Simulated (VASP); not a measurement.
# Li4CoSn3P4O16 (Pm) in VASP: single point with PBEsol+U

Aim: the single point of Li4CoSn3P4O16 with PBEsol+U.

Program: VASP 6.6.1. These are calculated values, not measurements. Logs are shortened: lines on timing, memory, paths and dates and some standing lists are left out, and cuts for length are marked.

## (1) The crystal as given

The structure is monoclinic, space group Pm (No. 6). The conventional cell has a = 4.856 Å, b = 6.770 Å, c = 10.934 Å, α = 90.00°, β = 91.21°, γ = 90.00°. Around Sn (site symmetry m) lie 3 O at 2.19 to 2.42 Å. Around Sn (site symmetry m) lie 6 O at 2.39 to 2.56 Å. Sn (site symmetry m) is surrounded by 6 O at 2.36 to 2.70 Å. Co (site symmetry m) has 4 O at 2.01 to 2.15 Å as nearest neighbours. P (site symmetry m) is surrounded by 4 O at 1.53 to 1.57 Å. P (site symmetry m) has 4 O at 1.53 to 1.57 Å as nearest neighbours. P (site symmetry m) has 4 O at 1.53 to 1.57 Å as nearest neighbours. P (site symmetry m) is surrounded by 4 O at 1.53 to 1.58 Å.

The cell comes from a database or a generator and needn't be the stable form of this composition.

## (2) Single point, PBEsol+U, collinear spin, typed start

File INCAR:

```
SYSTEM = Li4CoSn3P4O16
PREC = Accurate
ENCUT = 520
EDIFF = 1E-6
ISMEAR = -1
SIGMA = 0.02
LREAL = Auto
LASPH = .True.
NELM = 150
ALGO = Normal
ISIF = 2
LWAVE = .False.
LCHARG = .True.
ISPIN = 2
MAGMOM = 0 0 0 3 0 0 0 0 0 0 0 0 0 0 0 0 0 0 0 0 0 0 0 0 0 0 0 0
LORBIT = 11
LMAXMIX = 4
LDAU = .True.
LDAUTYPE = 2
LDAUL = -1 2 -1 -1 -1
LDAUU = 0 3.3 0 0 0
LDAUJ = 0 0 0 0 0
LDAUPRINT = 1
GGA = PS
LVHAR = .True.
NBANDS = 114
KPAR = 4
```

File KPOINTS:

```
regular mesh
0
Gamma
  5 3 2
  0 0 0
```

File POSCAR:

```
Li4CoSn3P4O16
1.0
    4.8556290000      0.0000000000      0.0000000000
    0.0000000000      6.7697020000      0.0000000000
   -0.2301720000      0.0000000000     10.9318560000
Sn Co P O Li
3 1 4 16 4
Direct
    0.0584410857      0.5000000000      0.7042159313
    0.4622407297      0.5000000000      0.2185516998
    0.5265646772      0.0000000000      0.7819659389
    0.9572077983      0.0000000000      0.2733054931
    0.0727436225      0.0000000000      0.5590864212
    0.3746749884      0.0000000000      0.1088215505
    0.6378455555      0.5000000000      0.9218308782
    0.8926846964      0.5000000000      0.4165087563
    0.1916505820      0.0000000000      0.4271140053
    0.2034334333      0.1819083996      0.6275266213
    0.2034334333      0.8180916004      0.6275266213
    0.2084109032      0.5000000000      0.4209482264
    0.3269371354      0.5000000000      0.9441249994
    0.2254982024      0.1808022750      0.1671205643
    0.2254982024      0.8191977250      0.1671205643
    0.2942255834      0.0000000000      0.9694018853
    0.8004400381      0.5000000000      0.0460484179
    0.7376644911      0.6839077010      0.8468885054
    0.7376644911      0.3160922990      0.8468885054
    0.6865619378      0.0000000000      0.1316692105
    0.7568925413      0.0000000000      0.5595693123
    0.7651636500      0.6851189781      0.3498803261
    0.7651636500      0.3148810219      0.3498803261
    0.7670180977      0.5000000000      0.5483978875
    0.4940432683      0.2349059365      0.4872377313
    0.4940432683      0.7650940635      0.4872377313
    0.0669259686      0.7148861668      0.0055654446
    0.0669259686      0.2851138332      0.0055654446
```

Potentials or basis: VASP PAW PBE potentials, release 64 (Sn_d, Co, P, O, Li_sv).

Launch:

```console
$ cat potpaw_PBE.64/Sn_d/POTCAR potpaw_PBE.64/Co/POTCAR potpaw_PBE.64/P/POTCAR potpaw_PBE.64/O/POTCAR potpaw_PBE.64/Li_sv/POTCAR > POTCAR
$ mpirun -np 4 vasp_std > vasp.out
```

OUTCAR:

```text
SYSTEM = Li4CoSn3P4O16
   PREC = Accurate
   ENCUT = 520
   EDIFF = 1E-6
   ISMEAR = -1
   LREAL = Auto
   LASPH = .True.
   NELM = 150
   ISIF = 2
   ISPIN = 2
   LORBIT = 11
   GGA = PS

 ion  position               nearest neighbor table
   1  0.058  0.500  0.704-  24 2.19  11 2.42  10 2.42  19 2.55  18 2.55   7 3.17   8 3.23
   2  0.462  0.500  0.219-  22 2.39  23 2.39  14 2.51  15 2.51  17 2.53  12 2.56   8 2.98
   3  0.527  0.000  0.782-  16 2.36  18 2.47  19 2.47  11 2.59  10 2.59  21 2.70   5 3.25
   4  0.957  0.000  0.273-  20 2.01   9 2.01  15 2.15  14 2.15  22 2.48  23 2.48   6 2.74
   5  0.073  0.000  0.559-  21 1.53   9 1.57  11 1.57  10 1.57  25 2.72  26 2.72   3 3.25
   6  0.375  0.000  0.109-  20 1.53  15 1.56  14 1.56  16 1.57  27 2.68  28 2.68   4 2.74
   7  0.638  0.500  0.922-  13 1.53  17 1.56  18 1.57  19 1.57  27 2.69  28 2.69   1 3.17
   8  0.893  0.500  0.417-  12 1.53  22 1.57  23 1.57  24 1.58  25 2.76  26 2.76   2 2.98   1 3.23

   9  0.192  0.000  0.427-   5 1.57   4 2.01  25 2.25  26 2.25
  10  0.203  0.182  0.628-   5 1.57  25 2.14   1 2.42   3 2.59
  11  0.203  0.818  0.628-   5 1.57  26 2.14   1 2.42   3 2.59
  12  0.208  0.500  0.421-   8 1.53   2 2.56
  13  0.327  0.500  0.944-   7 1.53  27 2.05  28 2.05
  14  0.225  0.181  0.167-   6 1.56  28 2.04   4 2.15   2 2.51
  15  0.225  0.819  0.167-   6 1.56  27 2.04   4 2.15   2 2.51
  16  0.294  0.000  0.969-   6 1.57  27 2.26  28 2.26   3 2.36
  17  0.800  0.500  0.046-   7 1.56  27 2.00  28 2.00   2 2.53
  18  0.738  0.684  0.847-   7 1.57   3 2.47   1 2.55
  19  0.738  0.316  0.847-   7 1.57   3 2.47   1 2.55
  20  0.687  0.000  0.132-   6 1.53   4 2.01
  21  0.757  0.000  0.560-   5 1.53  25 2.18  26 2.18   3 2.70
  22  0.765  0.685  0.350-   8 1.57  26 2.09   2 2.39   4 2.48
  23  0.765  0.315  0.350-   8 1.57  25 2.09   2 2.39   4 2.48
  24  0.767  0.500  0.548-   8 1.58   1 2.19
  25  0.494  0.235  0.487-  23 2.09  10 2.14  21 2.18   9 2.25   5 2.72   8 2.76
  26  0.494  0.765  0.487-  22 2.09  11 2.14  21 2.18   9 2.25   5 2.72   8 2.76
  27  0.067  0.715  0.006-  17 2.00  15 2.04  13 2.05  16 2.26   6 2.68   7 2.69
  28  0.067  0.285  0.006-  17 2.00  14 2.04  13 2.05  16 2.26   6 2.68   7 2.69

  LATTYP: Found a simple monoclinic cell.
 ALAT       =     4.8556290000
 B/A-ratio  =     1.3941967148
 C/A-ratio  =     2.2518769218
 COS(beta)  =    -0.0210504966

  Lattice vectors:

 A1 = (   4.8556290000,   0.0000000000,   0.0000000000)
 A2 = (   0.0000000000,   6.7697020000,   0.0000000000)
 A3 = (  -0.2301720000,   0.0000000000,  10.9318560000)

Analysis of symmetry for initial positions (statically):
=====================================================================
 Subroutine PRICEL returns:
 Original cell was already a primitive cell.

 Routine SETGRP: Setting up the symmetry group for a
 simple monoclinic supercell.

 Subroutine GETGRP returns: Found  2 space group operations
 (whereof  2 operations were pure point group operations)
 out of a pool of  4 trial point group operations.

The static configuration has the point symmetry C_1h.

Analysis of symmetry for dynamics (positions and initial velocities):
=====================================================================
 Subroutine PRICEL returns:
 Original cell was already a primitive cell.

 Routine SETGRP: Setting up the symmetry group for a
 simple monoclinic supercell.

 Subroutine GETGRP returns: Found  2 space group operations
 (whereof  2 operations were pure point group operations)
 out of a pool of  4 trial point group operations.

The dynamic configuration has the point symmetry C_1h.

Analysis of structural, dynamic, and magnetic symmetry:
=====================================================================
 Subroutine PRICEL returns:
 Original cell was already a primitive cell.

 Routine SETGRP: Setting up the symmetry group for a
 simple monoclinic supercell.

 Subroutine GETGRP returns: Found  2 space group operations
 (whereof  2 operations were pure point group operations)
 out of a pool of  4 trial point group operations.

The overall configuration has the point symmetry C_1h.

 Subroutine INISYM returns: Found  2 space group operations
[... 172 lines left out ...]
  energy-cutoff  :      520.00
  volume of cell :      359.34
 maximum number of plane-waves:      9705
   NGX = 19   NGY = 25   NGZ = 41

atom =   4  type =  2  l = 2

 onsite density matrix

spin component  1

  0.9805 -0.0087  0.0000  0.0000  0.0000
 -0.0087  0.9796  0.0000  0.0000  0.0000
  0.0000  0.0000  0.9747  0.0138  0.0042
  0.0000  0.0000  0.0138  0.9945  0.0120
  0.0000  0.0000  0.0042  0.0120  0.9696

spin component  2

  0.0672 -0.0240  0.0000  0.0000  0.0000
 -0.0240  0.0684  0.0000  0.0000  0.0000
  0.0000  0.0000  0.8797 -0.2475 -0.0234
  0.0000  0.0000 -0.2475  0.2199 -0.0683
  0.0000  0.0000 -0.0234 -0.0683  0.9550

 occupancies and eigenvectors

  o =  0.0438  v =  0.0000  0.0000  0.0000  0.0000  0.0000 -0.7153 -0.6988  0.0000  0.0000  0.0000      0.0000  0.0000  0.0000  0.0000  0.0000  0.0000  0.0000  0.0000  0.0000  0.0000
  o =  0.0919  v =  0.0000  0.0000  0.0000  0.0000  0.0000 -0.6988  0.7153  0.0000  0.0000  0.0000      0.0000  0.0000  0.0000  0.0000  0.0000  0.0000  0.0000  0.0000  0.0000  0.0000
  o =  0.1310  v =  0.0000  0.0000  0.0000  0.0000  0.0000  0.0000  0.0000 -0.3152 -0.9450 -0.0873      0.0000  0.0000  0.0000  0.0000  0.0000  0.0000  0.0000  0.0000  0.0000  0.0000
  o =  0.9610  v =  0.0000  0.0000  0.0000  0.0000  0.0000  0.0000  0.0000 -0.3924  0.2135 -0.8947      0.0000  0.0000  0.0000  0.0000  0.0000  0.0000  0.0000  0.0000  0.0000  0.0000
  o =  0.9625  v =  0.0000  0.0000  0.0000  0.0000  0.0000  0.0000  0.0000  0.8641 -0.2477 -0.4381      0.0000  0.0000  0.0000  0.0000  0.0000  0.0000  0.0000  0.0000  0.0000  0.0000
  o =  0.9644  v =  0.0000  0.0000  0.2673 -0.4594  0.8471  0.0000  0.0000  0.0000  0.0000  0.0000      0.0000  0.0000  0.0000  0.0000  0.0000  0.0000  0.0000  0.0000  0.0000  0.0000
  o =  0.9684  v =  0.0000  0.0000 -0.8680  0.2669  0.4187  0.0000  0.0000  0.0000  0.0000  0.0000      0.0000  0.0000  0.0000  0.0000  0.0000  0.0000  0.0000  0.0000  0.0000  0.0000
  o =  0.9713  v = -0.6895 -0.7242  0.0000  0.0000  0.0000  0.0000  0.0000  0.0000  0.0000  0.0000      0.0000  0.0000  0.0000  0.0000  0.0000  0.0000  0.0000  0.0000  0.0000  0.0000
  o =  0.9887  v = -0.7242  0.6895  0.0000  0.0000  0.0000  0.0000  0.0000  0.0000  0.0000  0.0000      0.0000  0.0000  0.0000  0.0000  0.0000  0.0000  0.0000  0.0000  0.0000  0.0000
  o =  1.0059  v =  0.0000  0.0000 -0.4184 -0.8472 -0.3274  0.0000  0.0000  0.0000  0.0000  0.0000      0.0000  0.0000  0.0000  0.0000  0.0000  0.0000  0.0000  0.0000  0.0000  0.0000

 number of electron     178.9999967 magnetization       3.0000328

 Free energy of the ion-electron system (eV)
  ---------------------------------------------------
  ext. energy  EPLUGINS =         0.00000000
  ---------------------------------------------------
  free energy    TOTEN  =      -189.28671129 eV

  energy without entropy =     -189.28671129  energy(sigma->0) =     -189.28671129

 E-fermi :   4.0724     XC(G=0):  -9.8762

 val. band max:        3.5561660224   @ k =   0.4000   0.3333   0.0000
 cond. band min:       5.6676168064   @ k =   0.4000   0.0000   0.5000
 fundamental gap:      2.1114507840
 Fermi energy:         4.0724410155

 spin component 1

 k-point     1 :       0.0000    0.0000    0.0000
  band No.  band energies     occupation
      1     -40.0716      1.00000
      2     -40.0683      1.00000
      3     -39.9775      1.00000
      4     -39.9692      1.00000
      5     -17.9287      1.00000
      6     -17.8401      1.00000
[... 1237 lines left out ...]
    100       8.9388      0.00000
    101       9.4830      0.00000
 Fermi energy:         4.0724410155

 spin component 2

 k-point     1 :       0.0000    0.0000    0.0000
  band No.  band energies     occupation
      1     -40.0716      1.00000
      2     -40.0683      1.00000
      3     -39.9773      1.00000
      4     -39.9690      1.00000
      5     -17.9153      1.00000
      6     -17.8045      1.00000
[... 1237 lines left out ...]
    100       8.9467      0.00000
    101       9.9288      0.00000
 [bands above 101 left out]

------------------------ aborting loop because EDIFF is reached ----------------------------------------

  FORCE on cell =-STRESS in cart. coord.  units (eV):
  Direction    XX          YY          ZZ          XY          YZ          ZX
  --------------------------------------------------------------------------------------
  -------------------------------------------------------------------------------------
  Total       -4.5339079     -3.6059129     -5.3806675      0.0000000      0.0000000      0.5663635
  in kB      -20.2150268    -16.0774388    -23.9904164      0.0000000      0.0000000      2.5252066
  external PRESSURE =     -20.0942940 kB  Pullay stress =       0.0000000 kB

 VOLUME and BASIS-vectors are now :
 -----------------------------------------------------------------------------
  energy-cutoff  :      520.00
  volume of cell :      359.34
      direct lattice vectors                 reciprocal lattice vectors
     4.855629000  0.000000000  0.000000000     0.205946542  0.000000000  0.004336238
     0.000000000  6.769702000  0.000000000     0.000000000  0.147716990  0.000000000
    -0.230172000  0.000000000 10.931856000     0.000000000  0.000000000  0.091475775

 POSITION                                       TOTAL-FORCE (eV/Angst)
 -----------------------------------------------------------------------------------
      0.12168      3.38485      7.69839         0.034946      0.000000      0.034228
      2.19417      3.38485      2.38918        -0.024116      0.000000     -0.035319
      2.37682      0.00000      8.54834         0.030176      0.000000      0.001352
      4.58494      0.00000      2.98774         0.049688      0.000000     -0.050944
      0.22453      0.00000      6.11185         0.021115      0.000000     -0.020366
      1.79424      0.00000      1.18962         0.032055      0.000000      0.009797
[... 20 lines left out ...]
      0.32369      4.83957      0.06084         0.001288     -0.001317     -0.005400
      0.32369      1.93014      0.06084         0.001288      0.001317     -0.005400
 -----------------------------------------------------------------------------------
    total drift:                               -0.002004      0.000000     -0.018138

  FREE ENERGIE OF THE ION-ELECTRON SYSTEM (eV)
  ---------------------------------------------------
  free  energy   TOTEN  =      -189.2867112883 eV

  energy  without entropy=     -189.2867112883  energy(sigma->0) =     -189.28671129

 total charge

# of ion       s       p       d       tot
------------------------------------------
    1        1.441   0.513  10.032  11.987
    2        1.478   0.470  10.025  11.973
    3        1.478   0.419  10.010  11.907
    4        0.267   0.308   7.068   7.643
    5        0.919   1.501   0.000   2.420
    6        0.919   1.507   0.000   2.426
[... 20 lines left out ...]
   27        2.014   0.049   0.000   2.063
   28        2.014   0.049   0.000   2.063
--------------------------------------------------
tot         41.425  64.561  37.135 143.121

 magnetization (x)

# of ion       s       p       d       tot
------------------------------------------
    1        0.000   0.000   0.000   0.001
    2        0.003   0.001   0.000   0.004
    3        0.000   0.000   0.000   0.000
    4        0.020   0.015   2.707   2.742
    5        0.000   0.001   0.000   0.002
    6        0.001   0.003   0.000   0.004
[... 20 lines left out ...]
   27        0.000   0.000   0.000   0.000
   28        0.000   0.000   0.000   0.000
--------------------------------------------------
tot          0.043   0.172   2.707   2.922
```

It took 6 min on 4 MPI ranks of Intel Xeon 6975P-C (Granite Rapids), shared host; peak memory 0.93 GiB.

Results:

| Quantity | Value |
| --- | --- |
| Free energy | -189.2867 eV |
| Largest force | 0.121 eV/Å |
| Band gap on the k mesh | 2.11 eV, indirect (least direct gap 2.12 eV) |
| Net moment | 3.00 μB per cell |
| Site moments | Sn +0.00; Co +2.74; P +0.00; O +0.03, +0.00, +0.04, +0.01, -0.00; Li +0.00 μB |
| Valence electrons inside the program's atomic spheres | Sn 11.99, 11.97, 11.91; Co 7.64; P 2.42, 2.43, 2.41; O 5.12, 5.10, 5.13, 5.08, 5.11, 5.09; Li 2.05, 2.06 |

Forces on the atoms (eV/Å):
```
Sn   0.035  0.000  0.034
Sn  -0.024  0.000 -0.035
Sn   0.030  0.000  0.001
Co   0.050  0.000 -0.051
P    0.021  0.000 -0.020
P    0.032  0.000  0.010
P   -0.018  0.000  0.008
P   -0.002  0.000  0.007
O   -0.065  0.000 -0.095
O    0.002  0.031  0.014
O    0.002 -0.031  0.014
O    0.047  0.000 -0.003
O   -0.041  0.000 -0.002
O   -0.053  0.002  0.048
O   -0.053 -0.002  0.048
O   -0.008  0.000 -0.028
O    0.015  0.000  0.028
O    0.000  0.040 -0.013
O    0.000 -0.040 -0.013
O    0.070  0.000  0.098
O   -0.049  0.000 -0.011
O    0.021  0.080 -0.022
O    0.021 -0.080 -0.022
O   -0.028  0.000  0.004
Li  -0.005  0.000  0.006
Li  -0.005  0.000  0.006
Li   0.001 -0.001 -0.005
Li   0.001  0.001 -0.005
```

Eigenvalues of the final occupation matrices:
```
    site  spin  trace               eigenvalues
site 4 d     1   4.90  0.96 0.97 0.97 0.99 1.01
site 4 d     2   2.19  0.04 0.09 0.13 0.96 0.96
```

Caveat: the cutoff is under 1.25 times the usual one of these potentials, so pressure, stress and relaxed cells hold a basis-set (Pulay) error; the PAW data sets were made with another functional, which shifts forces and pressure a little; spin-orbit coupling is left out, which moves the levels of the heavy elements; an odd mesh through Γ misses points on the zone boundary, where band edges often lie; a cell with one magnetic atom can't hold antiferromagnetic order, which such compounds often take.
